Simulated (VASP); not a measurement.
# Hf6NbO16 (a cell with a defect) in VASP: further runs

Runs on Hf6NbO16 (a cell with a defect). Level: PBE. Tasks: single point.

Program: VASP 6.6.1. These are calculated values, not measurements. Logs are shortened: lines on timing, memory, paths and dates and some standing lists are left out, and cuts for length are marked.

## Step 1: The cell of the first run

The cell holds a defect, 23 atoms: a = 7.471 Å, b = 6.784 Å, c = 7.336 Å, α = 63.75°, β = 65.72°, γ = 61.72°.

## Step 2: Single point, PBE

INCAR

```
PREC     = Accurate       # precision mode
ENCUT    = 520            # plane-wave cutoff, eV
EDIFF    = 1E-6           # SCF threshold, eV
ISMEAR   = 0              # smearing method
SIGMA    = 0.01           # smearing width, eV
LREAL    = F              # projectors in reciprocal space
LASPH    = T              # aspherical terms in the spheres
NELM     = 120            # most SCF steps
ALGO     = Normal         # electronic algorithm
ISIF     = 2              # what is computed and relaxed
LWAVE    = F              # write WAVECAR
LCHARG   = F              # write CHGCAR
GGA      = PE             # functional
NELECT   = 172.0        
NBANDS   = 102            # bands
GGA_COMPAT= F
```

KPOINTS

```
Automatic mesh
0
Gamma
  1 1 1
  0.25 0.25 0.25
```

POSCAR

```
Hf6NbO16
1.0
   -0.8929106200      5.2124939800      5.2775973300
    4.2687115500      0.0000000000      5.2725637200
    5.1616221700      5.2124939800     -0.0050336100
Hf Nb O
6 1 16
Direct
    0.4488340076      0.2563791983      0.0256424941
    0.9236231057      0.7757793125      0.5071554800
    0.0225163343      0.7738445661      0.9333100209
    0.0581389468      0.2358376162      0.4862331685
    0.5545629336      0.7312725413      0.9699971467
    0.9888790729      0.2211361738      0.0518641090
    0.4946578993      0.3060679400      0.4591198989
    0.0914778386      0.8690809006      0.6103021642
    0.6666079875      0.3290331005      0.0657087686
    0.1021160938      0.4117693022      0.1326486294
    0.6134732945      0.9422112178      0.6425210554
    0.3513536866      0.6421719785      0.9266024614
    0.8598182150      0.1683487622      0.3781233464
    0.3925864905      0.1372979054      0.3537904594
    0.8998797291      0.5797576119      0.8614553606
    0.3054082427      0.0126526789      0.0648157087
    0.8247152630      0.5156938517      0.5457708378
    0.0717803845      0.1116414963      0.7981101701
    0.5608436792      0.5801485894      0.2830322370
    0.1992854802      0.4875186469      0.4625507701
    0.7001312924      0.9628675810      0.9644477689
    0.4344637706      0.3476013358      0.7122549004
    0.9574363506      0.8761014006      0.1906852148
```

Potentials or basis: VASP PAW PBE potentials, release 64 (Hf_pv, Nb_sv, O).

Command:

```bash
cat potpaw_PBE.64/Hf_pv/POTCAR potpaw_PBE.64/Nb_sv/POTCAR potpaw_PBE.64/O/POTCAR > POTCAR
mpirun -np 1 vasp_std > vasp.out
```

OUTCAR:

```text
PREC = Accurate
   ENCUT = 520
   EDIFF = 1E-6
   ISMEAR = 0
   LREAL = F
   LASPH = T
   NELM = 120
   ISIF = 2
   GGA = PE
   NELECT = 172.0

 ion  position               nearest neighbor table
   1  0.449  0.256  0.026-  21 2.06   9 2.06  14 2.10  22 2.14  12 2.20  10 2.22  16 2.23   4 3.44
                             5 3.44   3 3.46   6 3.48   5 3.49
   2  0.924  0.776  0.507-  23 2.05  11 2.06  17 2.09  20 2.09   8 2.12  13 2.27  15 2.31   4 3.37
                             5 3.38   6 3.41   3 3.49   4 3.63
   3  0.023  0.774  0.933-   8 2.06  23 2.09  21 2.09  10 2.16  12 2.17  18 2.20  15 2.24   6 3.39
                             4 3.41   1 3.46   2 3.49   5 3.53   6 3.56
   4  0.058  0.236  0.486-  17 1.95  18 2.09  14 2.15   8 2.16  13 2.23  10 2.28  20 2.31   2 3.37
                             3 3.41   7 3.43   1 3.44   6 3.48   2 3.63
   5  0.555  0.731  0.970-  12 2.05  19 2.07  16 2.08  11 2.17  15 2.21  21 2.28   9 2.29   2 3.38
                             1 3.44   6 3.46   1 3.49   3 3.53
   6  0.989  0.221  0.052-  18 2.06  13 2.11  16 2.12  15 2.13   9 2.13  23 2.19  10 2.21   3 3.39
                             2 3.41   5 3.46   1 3.48   4 3.48   3 3.56
   7  0.495  0.306  0.459-  22 1.84  19 1.90  20 1.95  14 2.14  11 2.16  13 2.33   4 3.43
   8  0.091  0.869  0.610-   3 2.06   2 2.12   4 2.16
   9  0.667  0.329  0.066-   1 2.06   6 2.13   5 2.29
  10  0.102  0.412  0.133-   3 2.16   6 2.21   1 2.22   4 2.28
  11  0.613  0.942  0.643-   2 2.06   7 2.16   5 2.17
  12  0.351  0.642  0.927-   5 2.05   3 2.17   1 2.20
  13  0.860  0.168  0.378-   6 2.11   4 2.23   2 2.27   7 2.33
  14  0.393  0.137  0.354-   1 2.10   7 2.14   4 2.15
  15  0.900  0.580  0.861-   6 2.13   5 2.21   3 2.24   2 2.31
  16  0.305  0.013  0.065-   5 2.08   6 2.12   1 2.23
  17  0.825  0.516  0.546-   4 1.95   2 2.09
  18  0.072  0.112  0.798-   6 2.06   4 2.09   3 2.20
  19  0.561  0.580  0.283-   7 1.90   5 2.07
  20  0.199  0.488  0.463-   7 1.95   2 2.09   4 2.31
  21  0.700  0.963  0.964-   1 2.06   3 2.09   5 2.28
  22  0.434  0.348  0.712-   7 1.84   1 2.14
  23  0.957  0.876  0.191-   2 2.05   3 2.09   6 2.19

  LATTYP: Found a base centered monoclinic cell.
 ALAT       =    10.3232492488
 B/A-ratio  =     1.0098552993
 C/A-ratio  =     0.6571515129
 COS(beta)  =    -0.6284796796

  Lattice vectors:

 A1 = (  -5.1616221700,   5.2124939800,   0.0050336100)
 A2 = (  -5.1616221700,  -5.2124939800,   0.0050336100)
 A3 = (   4.2687115500,   0.0000000000,   5.2725637200)

Analysis of symmetry for initial positions (statically):
=====================================================================
 Subroutine PRICEL returns:
 Original cell was already a primitive cell.

 Routine SETGRP: Setting up the symmetry group for a
 base centered monoclinic supercell.

 Subroutine GETGRP returns: Found  1 space group operations
 (whereof  1 operations were pure point group operations)
 out of a pool of  4 trial point group operations.

The static configuration has the point symmetry C_1 .

Analysis of symmetry for dynamics (positions and initial velocities):
=====================================================================
 Subroutine PRICEL returns:
 Original cell was already a primitive cell.

 Routine SETGRP: Setting up the symmetry group for a
 base centered monoclinic supercell.

 Subroutine GETGRP returns: Found  1 space group operations
 (whereof  1 operations were pure point group operations)
 out of a pool of  4 trial point group operations.

The dynamic configuration has the point symmetry C_1 .

 Subroutine INISYM returns: Found  1 space group operations
 (whereof  1 operations are pure point group operations),
 and found     1 'primitive' translations

----------------------------------------------------------------------------------------

                                     Primitive cell

  volume of cell :     283.9399

  direct lattice vectors                    reciprocal lattice vectors
    -0.892910620  5.212493980  5.277597330    -0.096792351  0.095923372  0.078363895
     4.268711550  0.000000000  5.272563720     0.096977163 -0.095923372  0.111147536
     5.161622170  5.212493980 -0.005033610     0.096792351  0.095923372 -0.078363895

  length of vectors
     7.471306207  6.783938862  7.335697803     0.157197177  0.175953511  0.157197177

  position of ions in fractional coordinates (direct lattice)
     0.448834008  0.256379198  0.025642494
     0.923623106  0.775779312  0.507155480
     0.022516334  0.773844566  0.933310021
     0.058138947  0.235837616  0.486233169
     0.554562934  0.731272541  0.969997147
     0.988879073  0.221136174  0.051864109
[... 15 lines left out ...]
     0.434463771  0.347601336  0.712254900
     0.957436351  0.876101401  0.190685215

  ion indices of the primitive-cell ions
   primitive index   ion index
                 1           1
                 2           2
                 3           3
                 4           4
                 5           5
                 6           6
[... 15 lines left out ...]
                22          22
                23          23

----------------------------------------------------------------------------------------

 KPOINTS: Automatic mesh

Automatic generation of k-mesh.
 Grid dimensions read from file:
 generate k-points for:    1    1    1

 Generating k-lattice:

  Cartesian coordinates                     Fractional coordinates (reciprocal lattice)
    -0.096792351  0.095923372  0.078363895     1.000000000  0.000000000  0.000000000
     0.096977163 -0.095923372  0.111147536     0.000000000  1.000000000 -0.000000000
     0.096792351  0.095923372 -0.078363895     0.000000000 -0.000000000  1.000000000

  Length of vectors
     0.157197177  0.175953511  0.157197177

  Shift w.r.t. Gamma in fractional coordinates (k-lattice)
     0.250000000  0.250000000  0.250000000

 Subroutine IBZKPT returns following result:
 ===========================================

 Found      2 irreducible k-points:

 Following reciprocal coordinates:
            Coordinates               Weight
  0.250000  0.250000  0.250000      2.000000
 -0.000000 -0.250000 -0.000000      2.000000
   k-points           NKPTS =      2   k-points in BZ     NKDIM =      2   number of bands    NBANDS=    102
   number of dos      NEDOS =    301   number of ions     NIONS =     23
   total plane-waves  NPLWV = 156800
   dimension x,y,z NGX =    56 NGY =   50 NGZ =   56
   dimension x,y,z NGXF=   112 NGYF=  100 NGZF=  112
   ions per type =               6   1  16
   NGX,Y,Z   is equivalent  to a cutoff of  12.46, 12.25, 12.69 a.u.
   NGXF,Y,Z  is equivalent  to a cutoff of  24.92, 24.51, 25.38 a.u.
 SYSTEM =  unknown system
   PREC   = accura    normal or accurate (medium, high low for compatibility)
   ISTART =      0    job   : 0-new  1-cont  2-samecut
   ICHARG =      2    charge: 1-file 2-atom 10-const
   ISPIN  =      1    spin polarized calculation?
   LNONCOLLINEAR =      F non collinear calculations
   LSORBIT =      F    spin-orbit coupling
   LASPH  =      T    aspherical Exc in radial PAW
   ENCUT  =  520.0 eV  38.22 Ry    6.18 a.u.  13.89 12.61 13.64*2*pi/ulx,y,z
   NELM   =    120;   NELMIN=  2; NELMDL= -5     # of ELM steps
   EDIFF  = 0.1E-05   stopping-criterion for ELM
   LREAL  =      F    real-space projection
   EDIFFG = 0.1E-04   stopping-criterion for IOM
   NSW    =      0    number of steps for IOM
   IBRION =     -1    ionic relax: 0-MD 1-quasi-New 2-CG
   NFREE  =      0    steps in history (QN), initial steepest desc. (CG)
   ISIF   =      2    stress and relaxation
   ISYM   =      2    0-nonsym 1-usesym 2-fastsym
   POTIM  = 0.5000    time-step for ionic-motion
   TEBEG  =    0.0;   TEEND  =   0.0 temperature during run
   PSTRESS=    0.0 pullay stress
   NELECT =     172.0000    total number of electrons
   NUPDOWN=      -1.0000    fix difference up-down
   EMIN   =  10.00;   EMAX   =-10.00  energy-range for DOS
   EFERMI =   0.00;   METHOD = LEGACY
   ISMEAR =     0;   SIGMA  =   0.01  broadening in eV -4-tet -1-fermi 0-gaus
   EFERMI_NEDOS =   21; number of points for ismear=-14 and -15
   IALGO  =     38    algorithm
   IMIX   =      4    mixing-type and parameters
     AMIX     =   0.40;   BMIX     =  1.00
     AMIX_MAG =   1.60;   BMIX_MAG =  1.00
  volume/ion in A,a.u.               =      12.35        83.31
  Fermi-wavevector in a.u.,A,eV,Ry     =   1.385188  2.617627 26.106138  1.918747
  Thomas-Fermi vector in A             =   2.509622
   LORBIT       =      0    0 simple, 1 ext, 2 COOP (PROOUT), +10 PAW based schemes
   GGA     = PE    functional components
   LHFCALC =     F    Hartree Fock is set to
   AEXX    =    0.0000 exact exchange contribution
   IVDW    =     0    specifies the selected vdW correction
   LEPSILON=     F    determine dielectric tensor
   LRPA    =     F    only Hartree local field effects (RPA)
 non-spin polarized calculation
 Gauss-broadening in eV      SIGMA  =   0.01
  energy-cutoff  :      520.00
  volume of cell :      283.94
 maximum number of plane-waves:      7636
 NGX is ok and might be reduce to    56
   NGX = 27   NGY = 25   NGZ = 27

 number of electron     172.0000009 magnetization

 Free energy of the ion-electron system (eV)
  ---------------------------------------------------
  ext. energy  EPLUGINS =         0.00000000
  ---------------------------------------------------
  free energy    TOTEN  =      -210.84458120 eV

  energy without entropy =     -210.84458120  energy(sigma->0) =     -210.84458120

 E-fermi :   2.6657     XC(G=0): -10.9606

 val. band max:        2.5159967422   @ k =   0.2500   0.2500   0.2500
 cond. band min:       5.7822074983   @ k =  -0.0000  -0.2500  -0.0000
 fundamental gap:      3.2662107562
 Fermi energy:         2.6656722437

 k-point     1 :       0.2500    0.2500    0.2500
  band No.  band energies     occupation
      1     -52.4130      2.00000
      2     -28.6879      2.00000
      3     -28.5653      2.00000
      4     -28.5249      2.00000
      5     -27.2169      2.00000
      6     -27.1718      2.00000
[... 90 lines left out ...]
     97       8.2491      0.00000
     98       8.3497      0.00000

 k-point     2 :      -0.0000   -0.2500   -0.0000
  band No.  band energies     occupation
      1     -52.4130      2.00000
      2     -28.6899      2.00000
      3     -28.5647      2.00000
      4     -28.5229      2.00000
      5     -27.2116      2.00000
      6     -27.1717      2.00000
[... 90 lines left out ...]
     97       8.1836      0.00000
     98       8.4464      0.00000
 [bands above 98 left out]

------------------------ aborting loop because EDIFF is reached ----------------------------------------

  FORCE on cell =-STRESS in cart. coord.  units (eV):
  Direction    XX          YY          ZZ          XY          YZ          ZX
  --------------------------------------------------------------------------------------
  -------------------------------------------------------------------------------------
  Total       21.0297868     21.6896785     16.8648968     -0.8458303      0.3982443     -2.7190483
  in kB      118.6640286    122.3875764     95.1629526     -4.7727364      2.2471588    -15.3426769
  external PRESSURE =     112.0715192 kB  Pullay stress =       0.0000000 kB

 VOLUME and BASIS-vectors are now :
 -----------------------------------------------------------------------------
  energy-cutoff  :      520.00
  volume of cell :      283.94
      direct lattice vectors                 reciprocal lattice vectors
    -0.892910620  5.212493980  5.277597330    -0.096792351  0.095923372  0.078363895
     4.268711550  0.000000000  5.272563720     0.096977163 -0.095923372  0.111147536
     5.161622170  5.212493980 -0.005033610     0.096792351  0.095923372 -0.078363895

 POSITION                                       TOTAL-FORCE (eV/Angst)
 -----------------------------------------------------------------------------------
      0.82600      2.47321      3.72041        -0.005899      0.007661      0.173367
      5.10461      7.45792      8.96230        -0.084707     -0.043374     -0.012122
      8.10061      4.98224      4.19428        -0.057192     -0.031967      0.122981
      3.46456      2.83754      1.54786         0.056480      0.066037      0.027809
      7.63318      7.94676      6.77756        -0.082854      0.147318      0.061788
      0.32869      5.42487      6.38460         0.003193     -0.016520     -0.047847
[... 15 lines left out ...]
      4.77226      5.97726      4.12209         0.110663      0.225218     -0.145044
      3.86916      5.98458      9.67130         0.030084      0.099209     -0.023185
 -----------------------------------------------------------------------------------
    total drift:                               -0.000073      0.000525      0.000789

  FREE ENERGIE OF THE ION-ELECTRON SYSTEM (eV)
  ---------------------------------------------------
  free  energy   TOTEN  =      -210.8445811954 eV

  energy  without entropy=     -210.8445811954  energy(sigma->0) =     -210.84458120
```

Wall time 3.3 min (1 thread of Intel Xeon 8481C, shared host); peak memory 0.42 GiB.

Results:

```
Free energy   : -210.8446 eV
Largest force : 0.290 eV/Å
```

Forces on the atoms (eV/Å):
```
Hf  -0.006  0.008  0.173
Hf  -0.085 -0.043 -0.012
Hf  -0.057 -0.032  0.123
Hf   0.056  0.066  0.028
Hf  -0.083  0.147  0.062
Hf   0.003 -0.017 -0.048
Nb  -0.061  0.078  0.070
O    0.113 -0.039 -0.085
O   -0.157 -0.076  0.045
O   -0.110 -0.004  0.026
O   -0.079  0.078 -0.102
O    0.155  0.049 -0.079
O   -0.088  0.042  0.100
O    0.037 -0.181  0.005
O    0.107 -0.008 -0.073
O   -0.006  0.000 -0.007
O   -0.034  0.135  0.103
O    0.092 -0.145 -0.045
O    0.042 -0.221 -0.021
O   -0.013 -0.103 -0.070
O    0.034 -0.057 -0.023
O    0.111  0.225 -0.145
O    0.030  0.099 -0.023
```

Caveat: the k points lie up to 0.55 Å⁻¹ apart; the cell carries a net charge on a neutralising background, which shifts energy and pressure; the cell is charged against a uniform background, so pressure and absolute levels hang on convention; spin-orbit coupling is left out, which moves the levels of the heavy elements.

(Continued in part 2 of 2.)
